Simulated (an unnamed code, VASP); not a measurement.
**Cross-check of TiNCl (TiNCl monolayer (from Pmmn)) between VASP and the unnamed code**

One calculation is typed for both programs; each brings its own data sets. How far apart do they land? Of the first pair: The structure shown is the start of the unnamed-code relaxation below; VASP solves that cell, so the two are compared at the walk's first step.

Method: plane waves, with VASP 6.6.1 beside it; PBE with D3(BJ), in the unnamed code.

## 1. The starting structure

The cell holds 6 atoms: 2 Ti, 2 N and 2 Cl. Its edges and angles: a = 3.937 Å, b = 3.258 Å, c = 34.100 Å, α = 90.0°, β = 90.0°, γ = 90.0°. Vacuum lies along c. The height across the vacuum is the one that the program set for its solve, not the one typed.

## 2. The unnamed code: relaxation, PBE with D3(BJ)

The unnamed code runs on its default PAW (the set named soft_2) files.

The two programs are compared at the cell with which this relaxation starts, whose forces are those of its first step.

input.yaml reads:

```yaml
crystal:
  lattice:
    - [3.937, 0.0, 0.0]
    - [0.0, 3.258, 0.0]
    - [0.0, 0.0, 29.14998]
  atoms:
    - { symbol: Ti, position: [0.0, 0.0, 0.5267685] }
    - { symbol: Ti, position: [0.5, 0.5, 0.4732315] }
    - { symbol: "N", position: [0.5, 0.0, 0.5133842] }
    - { symbol: "N", position: [0.0, 0.5, 0.4866158] }
    - { symbol: Cl, position: [0.0, 0.5, 0.5883359] }
    - { symbol: Cl, position: [0.5, 0.0, 0.4116641] }
  periodic: [true, true, false]
basis:
  ecutwfc: 420
  xc_grid: 2
hamiltonian:
  xc: pbe
  dispersion: d3bj
kpoints:
  mp_grid: { grid: [8, 10, 1] }
scf:
  occupations: { method: fermi_dirac, width: 0.02 }
  max_iter: 80
relax:
  f_tol: 0.005
  max_steps: 60
  cell: {}
output:
  forces: true
checkpoint:
  write: "../cell.run"
  compress: false
  write_wavefunctions: false
  write_every: 100000
```

On the command line:

```bash
dft run input.yaml --threads 4 --pin off --max-ram 10362MiB --backend cpu --events-out ev --progress --plain --runs-dir out
```

Numbers of over 12 decimals in the logs are rounded to 6 here.

The program printed:

```text
Warning: crystal.periodic: the lattice vector that does not repeat stood 0.000° off the slab's normal, 29.150 Å along it as the deck builds it. The run solves the slab on a vector along the normal, 34.100 Å long, with every atom where it was (on the deck's vector they left 24.00 Å outside them, and the widest stretch free of ions among them is 1.79 Å). A fractional position that the run reports is one of the run's ce [...]
crystal.periodic: the lattice vector that does not repeat stood 0.000° off the slab's normal, 29.150 Å along it as the deck builds it. The run solves the slab on a vector along the normal, 34.100 Å long, with every atom where it was (on the deck's vector they left 24.00 Å outside them, and the widest stretch free of ions among them is 1.79 Å). A fractional position that the run reports is one of the run's cell, which [...]
Engine: dft, aarch64-unknown-linux-gnu
Pseudopotentials: kind: paw
Pseudopotential: Ti, paw, valence charge 12, recommended cutoff 420 eV (normal), Ti.paw
Pseudopotential: N, paw, valence charge 5, recommended cutoff 420 eV (normal), N.paw
Pseudopotential: Cl, paw, valence charge 7, recommended cutoff 420 eV (normal), Cl.paw
Functional definition: PBE
  parameter kappa = 0.804
  parameter beta = 0.066725
  exchange = pbe_x(kappa = kappa, mu = beta*pi^2/3)
  correlation = pbe_c(beta = beta)
Crystal: 6 atoms, lattice volume = 437.392 Å³
Basis set: ecut = 420 eV, 8659 PW (Γ), exchange–correlation on 54×48×480 points (8 copies of the dense FFT grid, shifted against one another)
Bands: 30, of which v1, the nominal top of the filled ones, is band 24 counted from 1 (23 counted from 0)
Symmetry: 8 space group operations
Space group: Pmmn (ITA 59), of the structure as read, at distance tolerance 7.6e-5 Å
k-points: 30 of 80
Non-local potential: Ti, projectors of the file, l = 0: 3, l = 1: 2, l = 2: 3, l = 3: 1
Non-local potential: N, projectors of the file, l = 0: 2, l = 1: 2, l = 2: 1
Non-local potential: Cl, projectors of the file, l = 0: 2, l = 1: 2, l = 2: 2
PAW form: soft (Blöchl's): semilocal exchange-correlation on the pseudo side does not see the compensation charge
PAW one-centre angular grid: Ti, 590 points (default); XC on 64 Gauss nodes
PAW one-centre angular grid: N, 110 points (default); XC on 64 Gauss nodes
PAW one-centre angular grid: Cl, 110 points (default); XC on 64 Gauss nodes
Initial density: superposition of atomic densities (neutral atoms: chi_scale 0, normalization atom), corrected by the library's trained network
Initial wavefunctions: pseudopotential atomic-orbital guess
Functional: x = pbe(κ = 0.804, μ = 0.219515), c = pbe(β = 0.066725)
[...]
SCF iter   2: F=—  HF=-7937.019283 eV  |F-HF|=—  |Δ(HF+E_count)|=   1.47e-4  Δρ=2.69e-4  dr2=2.79e-4  ethr=1.63e-6  ⟨swp⟩=2.3  Hψ=1535  notcnv=0
SCF iter   3: F=—  HF=-7937.019259 eV  |F-HF|=—  |Δ(HF+E_count)|=   2.42e-5  Δρ=2.14e-4  dr2=2.34e-4  ethr=5.80e-7  ⟨swp⟩=3.1  Hψ=1834  notcnv=0
SCF iter   4: F=—  HF=-7937.019228 eV  |F-HF|=—  |Δ(HF+E_count)|=   3.17e-5  Δρ=5.43e-5  dr2=8.04e-6  ethr=4.86e-7  ⟨swp⟩=2.2  Hψ=1274  notcnv=0
SCF iter   5: F=—  HF=-7937.019229 eV  |F-HF|=—  |Δ(HF+E_count)|=   1.28e-6  Δρ=2.31e-5  dr2=1.13e-6  ethr=1.67e-8  ⟨swp⟩=3.2  Hψ=1823  notcnv=0
SCF iter   6: F=-7937.019229 eV  HF=-7937.019229 eV  |F-HF|=2.22e-8  |Δ(HF+E_count)|=   4.02e-7  Δρ=3.87e-6  dr2=5.22e-8  ethr=1.25e-9  ⟨swp⟩=6.4  Hψ=3951  notcnv=0
SCF 3 converged in 6 iterations: F = -7937.019229 eV  dr2 = 5.22e-8
relax step   3: F+E_penalty+E_count = -7937.01922922 eV  Δ(F+E_penalty+E_count) = -2.117e-3 eV  max|allowed force component| = 4.784e-2 eV/Å  Δτ_max = 0.0122 Å  P = +0.017 N/m  Ω = 434.809 Å³  energy of the carried Pulay correction = +6.815e-4 eV  fix = [c, alpha, beta]  reactions: c -0.000 N/m  (6 SCF iters, dr2 threshold 6.00e-7 eV, accepted)
[...]
relax step   4: F+E_penalty+E_count = -7937.01938911 eV  Δ(F+E_penalty+E_count) = -1.599e-4 eV  max|allowed force component| = 1.942e-2 eV/Å  Δτ_max = 0.0033 Å  P = +0.011 N/m  Ω = 435.044 Å³  energy of the carried Pulay correction = +6.193e-4 eV  fix = [c, alpha, beta]  reactions: c -0.000 N/m  (5 SCF iters, dr2 threshold 1.43e-7 eV, accepted)
[...]
relax step   5: F+E_penalty+E_count = -7937.01946494 eV  Δ(F+E_penalty+E_count) = -7.582e-5 eV  max|allowed force component| = 2.623e-3 eV/Å  Δτ_max = 0.0032 Å  P = +0.009 N/m  Ω = 434.992 Å³  energy of the carried Pulay correction = +6.332e-4 eV  fix = [c, alpha, beta]  reactions: c +0.000 N/m  (6 SCF iters, dr2 threshold 2.36e-8 eV, accepted)
[...]
relax step   6: F+E_penalty+E_count = -7937.01887182 eV  Δ(F+E_penalty+E_count) = +5.931e-4 eV  max|allowed force component| = 2.638e-3 eV/Å  Δτ_max = 0.0000 Å  P = +0.000 N/m  Ω = 434.992 Å³  fix = [c, alpha, beta]  reactions: c +0.000 N/m  stress off target by 9.89e-3 N/m on what of the cell is left free  SCF on the basis re-selected at this cell (its energy is not comparable with the rows above)  (6 SCF iters)
basis re-selected at this cell: Δ(F+E_penalty+E_count) = +5.931e-4 eV, ΔP = -0.009 N/m vs the last step (what re-selecting the basis moved, of the pressure what is left beyond the Pulay correction that the steps carried, after the strain that the cell walked since its last selection, with what the two solves' SCF thresholds leave and, on support functions, any second-order correction that the steps lacked; it is no m [...]
SCF converged after 6 iterations
Free energy (F): -7937.018872 eV
Harris-Foulkes:  -7937.018872 eV  (|F-HF|=1.82e-12)
Internal energy: -7937.018872 eV  (E = F + TS)
E sigma→0 (E₀):  -7937.018872 eV
Fermi energy:    -6.170578 eV
--- Per-component energies (eV) ---
  E_band       = -1129.676207
  E_kinetic    = 1129.725618
  E_local      = -112678.611436  (includes V_loc(G=0)·N_el)
  E_nonlocal   = 157.016002
  E_hartree    = 55636.810130
  E_xc         = -531.774292
  E_vxc        = -643.862468  (∫ρ·V_xc dr)
  E_paw        = -3664.308516  (= ΣΔE_a)
  E_vpaw       = -367.565193  (= ΣTr[D̂ρ^β])
  E_aug_tail   = 0.000681  (compensation charges beyond the density's cutoff)
  E_ewald      = 52015.491856
  E_disp       = -1.368914  (pairwise vdW)
  E_smearing   = -0.000000  (= −TS)
  E_closure    = -0.000000  (closes the sum)
  Σ components = -7937.018872   (vs F -7937.018872, Δ=0.00e0)
--- Forces (eV/Å), atoms counted from 1 ---
  atom   1  Ti     0.00000000     0.00000000    -0.00225753
  atom   2  Ti     0.00000000     0.00000000     0.00225753
  atom   3  N      0.00000000     0.00000000     0.00263771
  atom   4  N      0.00000000     0.00000000    -0.00263771
  atom   5  Cl     0.00000000     0.00000000     0.00073461
  atom   6  Cl     0.00000000     0.00000000    -0.00073461
  max |Σ_I F_I| component: 4.34e-19 eV/Å
--- 2D stress c σ (N/m, compression-positive) ---
       -0.009555       0.000000      -0.000000
        0.000000       0.009886       0.000000
       -0.000000       0.000000       0.000000
  P = ½ c Tr σ = 0.0002 N/m
--- Relaxed structure (5 steps of the walk, 5 accepted, 1 SCFs on fresh bases) ---
  F+E_penalty+E_count = -7937.01887182 eV   max|allowed force component| = 2.638e-3 eV/Å   (the final SCF, on the basis selected at the relaxed cell)
  cell:  # Å, volume = 434.9917 Å³
    - [3.925578, 0, 0]
    - [0, 3.249553, 0]
    - [0, 0, 34.099958873128]
  atoms:
    - { symbol: Ti, position: [0, 0, 0.450096] }
    - { symbol: Ti, position: [0.5, 0.500000, 0.404743] }
    - { symbol: N, position: [0.5, 0, 0.438629] }
    - { symbol: N, position: [0, 0.500000, 0.416210] }
    - { symbol: Cl, position: [0, 0.500000, 0.503972] }
    - { symbol: Cl, position: [0.5, 0, 0.350868] }
```

Wall time 40 s (4 threads of Arm Neoverse V1, shared host); peak memory 0.94 GiB.

## 3. VASP: single point, PBE with D3(BJ), start cell, pair 1

The same cell, functional, mesh and smearing now go to VASP, with its own data sets.

Lines of VASP's logs that name or quote its potential files are left out.

INCAR reads:

```
SYSTEM = TiNCl
PREC = Accurate
ENCUT = 520
EDIFF = 1E-06
NELM = 120
ISMEAR = -1
SIGMA = 0.02
LREAL = .FALSE.
ALGO = Normal
GGA = PE
IVDW = 12
NBANDS = 30
LASPH = .TRUE.
LORBIT = 11
LWAVE = .FALSE.
LCHARG = .FALSE.
ISIF = 2
LDIPOL = .TRUE.
IDIPOL = 3
DIPOL = 0.5 0.5 0.427
LVHAR = .TRUE.
GGA_COMPAT = .FALSE.
EFERMI = MIDGAP
NELMDL = -8
KPAR = 2
```

POSCAR reads:

```
TiNCl
1.0
    3.9370000000      0.0000000000      0.0000000000
    0.0000000000      3.2580000000      0.0000000000
    0.0000000000      0.0000000000     34.0999590000
Ti N Cl
2 2 2
Direct
    0.0000000000      0.0000000000      0.4503023303
    0.5000000000      0.5000000000      0.4045368207
    0.5000000000      0.0000000000      0.4388609089
    0.0000000000      0.5000000000      0.4159782421
    0.0000000000      0.5000000000      0.5029325695
    0.5000000000      0.0000000000      0.3519065815
```

KPOINTS reads:

```
Automatic mesh
0
Gamma
8 10 1
0 0 0
```

The projector-augmented-wave data sets are Ti_sv, N and Cl (PBE family, release 64).

On the command line:

```bash
mpirun -np 2 vasp_std
```

The program printed:

```text
[banner, memory and clock lines left out]
running    2 mpi-ranks, on    1 nodes
 distrk:  each k-point on    1 cores,    2 groups
 distr:  one band on    1 cores,    1 groups

 POSCAR found type information on POSCAR TiN Cl
 POSCAR found :  3 types and       6 ions
 LDA part: xc-table for (Slater+PW92), standard interpolation
 POSCAR, INCAR and KPOINTS ok, starting setup
 FFT: planning ... GRIDC
 FFT: planning ... GRID_SOFT
 FFT: planning ... GRID
 WAVECAR not read
 entering main loop
       N       E                     dE             d eps       ncg     rms          rms(c)
DAV:   1     0.505013213118E+03    0.50501E+03   -0.21726E+04  2248   0.128E+03
DAV:   2     0.334502702710E+02   -0.47156E+03   -0.45886E+03  2440   0.346E+02
DAV:   3    -0.528157597272E+02   -0.86266E+02   -0.85214E+02  2818   0.146E+02
DAV:   4    -0.592241304731E+02   -0.64084E+01   -0.63908E+01  2646   0.398E+01
DAV:   5    -0.597178204322E+02   -0.49369E+00   -0.49364E+00  2554   0.826E+00
DAV:   6    -0.597282479763E+02   -0.10428E-01   -0.10427E-01  2666   0.160E+00
DAV:   7    -0.597285321448E+02   -0.28417E-03   -0.28417E-03  2552   0.254E-01
DAV:   8    -0.597285388778E+02   -0.67330E-05   -0.67329E-05  2786   0.418E-02    0.284E+01
DAV:   9    -0.468387929472E+02    0.12890E+02   -0.10619E+02  2310   0.782E+01    0.133E+01
DAV:  10    -0.458469417761E+02    0.99185E+00   -0.25955E+01  2334   0.386E+01    0.872E+00
DAV:  11    -0.456272056495E+02    0.21974E+00   -0.75491E+00  2330   0.223E+01    0.489E+00
DAV:  12    -0.453422675589E+02    0.28494E+00   -0.12849E+00  2298   0.918E+00    0.142E+00
DAV:  13    -0.453379529949E+02    0.43146E-02   -0.13728E-01  2524   0.314E+00    0.618E-01
DAV:  14    -0.453367783151E+02    0.11747E-02   -0.22735E-02  2438   0.123E+00    0.159E-01
[...]
DAV:  20    -0.453369901149E+02   -0.15375E-03   -0.31290E-05  1750   0.293E-02    0.808E-03
DAV:  21    -0.453370951298E+02   -0.10501E-03   -0.70798E-06  1730   0.137E-02    0.374E-03
DAV:  22    -0.453371422877E+02   -0.47158E-04   -0.14584E-06  1142   0.755E-03    0.375E-03
DAV:  23    -0.453372032525E+02   -0.60965E-04   -0.16177E-06  1302   0.930E-03    0.216E-03
DAV:  24    -0.453372153223E+02   -0.12070E-04   -0.30455E-07   906   0.445E-03    0.932E-04
DAV:  25    -0.453372221600E+02   -0.68377E-05   -0.10004E-07   900   0.242E-03    0.501E-04
DAV:  26    -0.453372291868E+02   -0.70268E-05   -0.14359E-07  1012   0.156E-03    0.289E-04
DAV:  27    -0.453372301321E+02   -0.94527E-06   -0.24984E-08   900   0.945E-04
   1 F= -.46705309E+02 E0= -.46705309E+02  d E =-.432675E-08
```

(Part 1 of 2 ends here.)

[Lines on the potential files, build, host, timing and source positions are cut from VASP's logs without a mark.]

[Logs are printed without paths, hosts, clocks, repeated set-up lines and the standing remarks that a program may print on its own settings, such as how far it seeks lower states.]

[Hosts, paths, dates, database ids (printed as entryN), source tags and the programs' standing remarks are cut or masked in the printed files.]

[VASP runs that did not converge can be left out without a line of their own.]
